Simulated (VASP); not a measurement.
# TaTiSe4 (I422) in VASP: single point with PBE

Aim: the single point of TaTiSe4 with PBE.

Everything below comes from runs of VASP 6.6.1. Logs are shortened: lines on timing, memory, paths and dates and some standing lists are left out, and cuts for length are marked.

## (1) The cell of the first run

Symmetry: I422, No. 97, tetragonal system. Conventional cell: a = 6.174 Å, b = 6.174 Å, c = 5.937 Å, α = 90.00°, β = 90.00°, γ = 90.00°. Ti (site symmetry 422) has 8 Se at 2.74 Å and 2 Ta at 2.97 Å within 3.6 Å. Ta (site symmetry 422) has 8 Se at 2.74 Å and 2 Ti at 2.97 Å within 3.6 Å. Within 3.6 Å of Se (site symmetry 2) lie 2 Ti at 2.74 Å and 2 Ta at 2.74 Å and 11 Se at 2.88 to 3.60 Å.

## (2) Single point, PBE

The input, POSCAR:

```
TaTiSe4
1.0
   -3.0872247374      3.0872247374      2.9685777728
    3.0872247374     -3.0872247374      2.9685777728
    3.0872247374      3.0872247374     -2.9685777728
Ti Ta Se
1 1 4
Direct
    0.0000000000      0.0000000000      0.0000000000
    0.5000000000      0.5000000000      0.0000000000
    0.9147000984      0.4147000984      0.8294001967
    0.5852999016      0.0852999016      0.1705998033
    0.0852999016      0.9147000984      0.5000000000
    0.4147000984      0.5852999016      0.5000000000
```

The input, INCAR.step1:

```
PREC     = Accurate       # precision mode
ENCUT    = 400            # plane-wave cutoff, eV
EDIFF    = 1E-6           # SCF threshold, eV
ISMEAR   = 0              # smearing method
SIGMA    = 0.1            # smearing width, eV
LREAL    = F              # projectors in reciprocal space
LASPH    = T              # aspherical terms in the spheres
NELM     = 120            # most SCF steps
ALGO     = Normal         # electronic algorithm
ISIF     = 2              # what is computed and relaxed
LWAVE    = F              # write WAVECAR
LCHARG   = T              # write CHGCAR
LMAXMIX  = 4              # l up to which the mixer works
GGA      = PE             # functional
NBANDS   = 32             # bands
GGA_COMPAT= F            
NEDOS    = 2001           # points of the DOS
LORBIT   = 11             # projections on sites
```

The input, KPOINTS.step1:

```
Automatic mesh
0
Gamma
  10 10 10
```

The input, INCAR.step2:

```
PREC     = Accurate       # precision mode
ENCUT    = 400            # plane-wave cutoff, eV
EDIFF    = 1E-6           # SCF threshold, eV
ISMEAR   = -5             # smearing method
SIGMA    = 0.1            # smearing width, eV
LREAL    = F              # projectors in reciprocal space
LASPH    = T              # aspherical terms in the spheres
NELM     = 120            # most SCF steps
ALGO     = Normal         # electronic algorithm
ISIF     = 2              # what is computed and relaxed
LWAVE    = F              # write WAVECAR
LCHARG   = F              # write CHGCAR
LMAXMIX  = 4              # l up to which the mixer works
GGA      = PE             # functional
LORBIT   = 11             # projections on sites
NEDOS    = 2001           # points of the DOS
ICHARG   = 11             # starting density
GGA_COMPAT= F
```

The input, KPOINTS.step2:

```
Automatic mesh
0
Gamma
  15 15 15
```

Potentials or basis: VASP PAW PBE potentials, release 64 (Ti_sv, Ta_pv, Se).

The run is started by

```console
$ cat potpaw_PBE.64/Ti_sv/POTCAR potpaw_PBE.64/Ta_pv/POTCAR potpaw_PBE.64/Se/POTCAR > POTCAR
$ cp INCAR.step1 INCAR
$ cp KPOINTS.step1 KPOINTS
$ mpirun -np 1 vasp_std > vasp.out
$ cp INCAR.step2 INCAR
$ cp KPOINTS.step2 KPOINTS
$ mpirun -np 1 vasp_std > vasp.out
```

OUTCAR:

```text
PREC = Accurate
   ENCUT = 400
   EDIFF = 1E-6
   ISMEAR = -5
   LREAL = F
   LASPH = T
   NELM = 120
   ISIF = 2
   GGA = PE
   LORBIT = 11
   ICHARG = 11

 ion  position               nearest neighbor table
   1  0.000  0.000  0.000-   4 2.74   3 2.74   5 2.74   5 2.74   6 2.74   6 2.74   3 2.74   4 2.74
                             2 2.97   2 2.97
   2  0.500  0.500  0.000-   4 2.74   3 2.74   6 2.74   6 2.74   5 2.74   5 2.74   3 2.74   4 2.74
                             1 2.97   1 2.97
   3  0.915  0.415  0.829-   2 2.74   1 2.74   1 2.74   2 2.74
   4  0.585  0.085  0.171-   2 2.74   1 2.74   1 2.74   2 2.74
   5  0.085  0.915  0.500-   2 2.74   1 2.74   1 2.74   2 2.74
   6  0.415  0.585  0.500-   1 2.74   2 2.74   2 2.74   1 2.74

  LATTYP: Found a body centered tetragonal cell.
 ALAT       =     6.1744494748
 C/A-ratio  =     0.9615684070

  Lattice vectors:

 A1 = (  -3.0872247374,   3.0872247374,   2.9685777728)
 A2 = (   3.0872247374,  -3.0872247374,   2.9685777728)
 A3 = (   3.0872247374,   3.0872247374,  -2.9685777728)

Analysis of symmetry for initial positions (statically):
=====================================================================
 Subroutine PRICEL returns:
 Original cell was already a primitive cell.

 Routine SETGRP: Setting up the symmetry group for a
 body centered tetragonal supercell.

 Subroutine GETGRP returns: Found  8 space group operations
 (whereof  8 operations were pure point group operations)
 out of a pool of 16 trial point group operations.

The static configuration has the point symmetry D_4 .

Analysis of symmetry for dynamics (positions and initial velocities):
=====================================================================
 Subroutine PRICEL returns:
 Original cell was already a primitive cell.

 Routine SETGRP: Setting up the symmetry group for a
 body centered tetragonal supercell.

 Subroutine GETGRP returns: Found  8 space group operations
 (whereof  8 operations were pure point group operations)
 out of a pool of 16 trial point group operations.

The dynamic configuration has the point symmetry D_4 .

 Subroutine INISYM returns: Found  8 space group operations
 (whereof  8 operations are pure point group operations),
 and found     1 'primitive' translations

----------------------------------------------------------------------------------------

                                     Primitive cell

  volume of cell :     113.1735

[... 112 lines left out ...]
   EFERMI =   0.00;   METHOD = LEGACY
   ISMEAR =    -5;   SIGMA  =   0.10  broadening in eV -4-tet -1-fermi 0-gaus
   EFERMI_NEDOS =   21; number of points for ismear=-14 and -15
   IALGO  =     38    algorithm
   IMIX   =      4    mixing-type and parameters
     AMIX     =   0.40;   BMIX     =  1.00
     AMIX_MAG =   1.60;   BMIX_MAG =  1.00
  volume/ion in A,a.u.               =      18.86       127.29
  Fermi-wavevector in a.u.,A,eV,Ry     =   1.221403  2.308118 20.297531  1.491826
  Thomas-Fermi vector in A             =   2.356587
   LORBIT       =     11    0 simple, 1 ext, 2 COOP (PROOUT), +10 PAW based schemes
   GGA     = PE    functional components
   LHFCALC =     F    Hartree Fock is set to
   AEXX    =    0.0000 exact exchange contribution
   IVDW    =     0    specifies the selected vdW correction
   LEPSILON=     F    determine dielectric tensor
   LRPA    =     F    only Hartree local field effects (RPA)
 non-spin polarized calculation
 Fermi weights with tetrahedron method with Bloechl corrections
  energy-cutoff  :      400.00
  volume of cell :      113.17
 maximum number of plane-waves:      2073

 number of electron      46.9999999 magnetization

 Free energy of the ion-electron system (eV)
  ---------------------------------------------------
  ext. energy  EPLUGINS =         0.00000000
  ---------------------------------------------------
  free energy    TOTEN  =       -36.92053920 eV

  energy without entropy =      -36.92053920  energy(sigma->0) =      -36.92053920

 E-fermi :   6.7522     XC(G=0): -11.0779

 val. band max:        6.7853752266   @ k =  -0.4667   0.4667   0.4667
 cond. band min:       6.6703132340   @ k =  -0.3333  -0.3333   0.3333
 fundamental gap:     -0.1150619926
 Fermi energy:         6.7522203437

 k-point     1 :       0.0000    0.0000    0.0000
  band No.  band energies     occupation
      1     -50.8993      2.00000
      2     -28.8783      2.00000
      3     -28.8783      2.00000
      4     -28.7401      2.00000
      5     -27.2397      2.00000
      6     -27.2397      2.00000
[... 733 lines left out ...]
     27       7.9312      0.00000
     28       8.0975      0.00000

 [... further k-points ...]

------------------------ aborting loop because EDIFF is reached ----------------------------------------

  FORCE on cell =-STRESS in cart. coord.  units (eV):
  Direction    XX          YY          ZZ          XY          YZ          ZX
  --------------------------------------------------------------------------------------
  -------------------------------------------------------------------------------------
  Total       -0.0616179     -0.0616179     -0.0105373      0.0000000     -0.0000000      0.0000000
  in kB       -0.8723137     -0.8723137     -0.1491746      0.0000000     -0.0000000      0.0000000
  external PRESSURE =      -0.6312673 kB  Pullay stress =       0.0000000 kB

 VOLUME and BASIS-vectors are now :
 -----------------------------------------------------------------------------
  energy-cutoff  :      400.00
  volume of cell :      113.17
      direct lattice vectors                 reciprocal lattice vectors
    -3.087224737  3.087224737  2.968577773     0.000000000  0.161957759  0.168430824
     3.087224737 -3.087224737  2.968577773     0.161957759  0.000000000  0.168430824
     3.087224737  3.087224737 -2.968577773     0.161957759  0.161957759  0.000000000

 POSITION                                       TOTAL-FORCE (eV/Angst)
 -----------------------------------------------------------------------------------
      0.00000      0.00000      0.00000        -0.000000     -0.000000     -0.000000
      0.00000      0.00000      2.96858        -0.000000      0.000000     -0.000000
      1.01693      4.10416      1.48429         0.002725      0.002725      0.000000
     -1.01693      2.07029      1.48429        -0.002725     -0.002725     -0.000000
      4.10416     -1.01693      1.48429         0.002725     -0.002725     -0.000000
      2.07029      1.01693      1.48429        -0.002725      0.002725     -0.000000
 -----------------------------------------------------------------------------------
    total drift:                                0.000000     -0.000000      0.000000

  FREE ENERGIE OF THE ION-ELECTRON SYSTEM (eV)
  ---------------------------------------------------
  free  energy   TOTEN  =       -36.9205392048 eV

  energy  without entropy=      -36.9205392048  energy(sigma->0) =      -36.92053920

 total charge

# of ion       s       p       d       tot
------------------------------------------
    1        2.143   6.095   1.919  10.157
    2        0.269   6.120   2.301   8.690
    3        1.475   2.313   0.051   3.840
    4        1.475   2.313   0.051   3.840
    5        1.475   2.313   0.051   3.840
    6        1.475   2.313   0.051   3.840
--------------------------------------------------
tot          8.314  21.466   4.425  34.204
```

OSZICAR.step1:

```text
N       E                     dE             d eps       ncg     rms          rms(c)
DAV:   1     0.377800351760E+03    0.37780E+03   -0.18892E+04  6536   0.117E+03
DAV:   2    -0.560003961090E+01   -0.38340E+03   -0.36512E+03  7224   0.339E+02
DAV:   3    -0.396459495756E+02   -0.34046E+02   -0.32511E+02  9904   0.938E+01
DAV:   4    -0.407407782693E+02   -0.10948E+01   -0.10886E+01  8576   0.154E+01
DAV:   5    -0.407721357350E+02   -0.31357E-01   -0.31342E-01  9408   0.246E+00    0.179E+01
DAV:   6    -0.406045620338E+02    0.16757E+00   -0.24986E+01  9048   0.334E+01    0.210E+01
DAV:   7    -0.382421665739E+02    0.23624E+01   -0.27294E+01  9352   0.440E+01    0.898E+00
DAV:   8    -0.373762388403E+02    0.86593E+00   -0.27505E+00  8688   0.837E+00    0.642E+00
DAV:   9    -0.369545453359E+02    0.42169E+00   -0.11764E+00  9696   0.908E+00    0.189E+00
DAV:  10    -0.369275435800E+02    0.27002E-01   -0.16958E-01  8488   0.283E+00    0.548E-01
DAV:  11    -0.369272274940E+02    0.31609E-03   -0.73328E-03  8848   0.533E-01    0.193E-01
DAV:  12    -0.369274199415E+02   -0.19245E-03   -0.72687E-04  7632   0.173E-01    0.577E-02
DAV:  13    -0.369274205727E+02   -0.63121E-06   -0.11462E-04  8344   0.724E-02    0.170E-02
DAV:  14    -0.369274214685E+02   -0.89580E-06   -0.14749E-05  8928   0.225E-02    0.539E-03
DAV:  15    -0.369274214889E+02   -0.20418E-07   -0.96998E-07  4672   0.641E-03
   1 F= -.36927421E+02 E0= -.36921918E+02  d E =-.110072E-01
```

It took 21 min on 1 thread of Oxide Virtual Turin-like, shared host; peak memory 0.65 GiB.

What came out:

```
Valence electrons inside the program's atomic spheres : Ti 10.16; Ta 8.69; Se 3.84
```

Caveat: spin-orbit coupling is left out, which moves the levels of the heavy elements; an odd number of electrons without spin polarisation forces a metal; a magnetic or distorted state may lie lower.
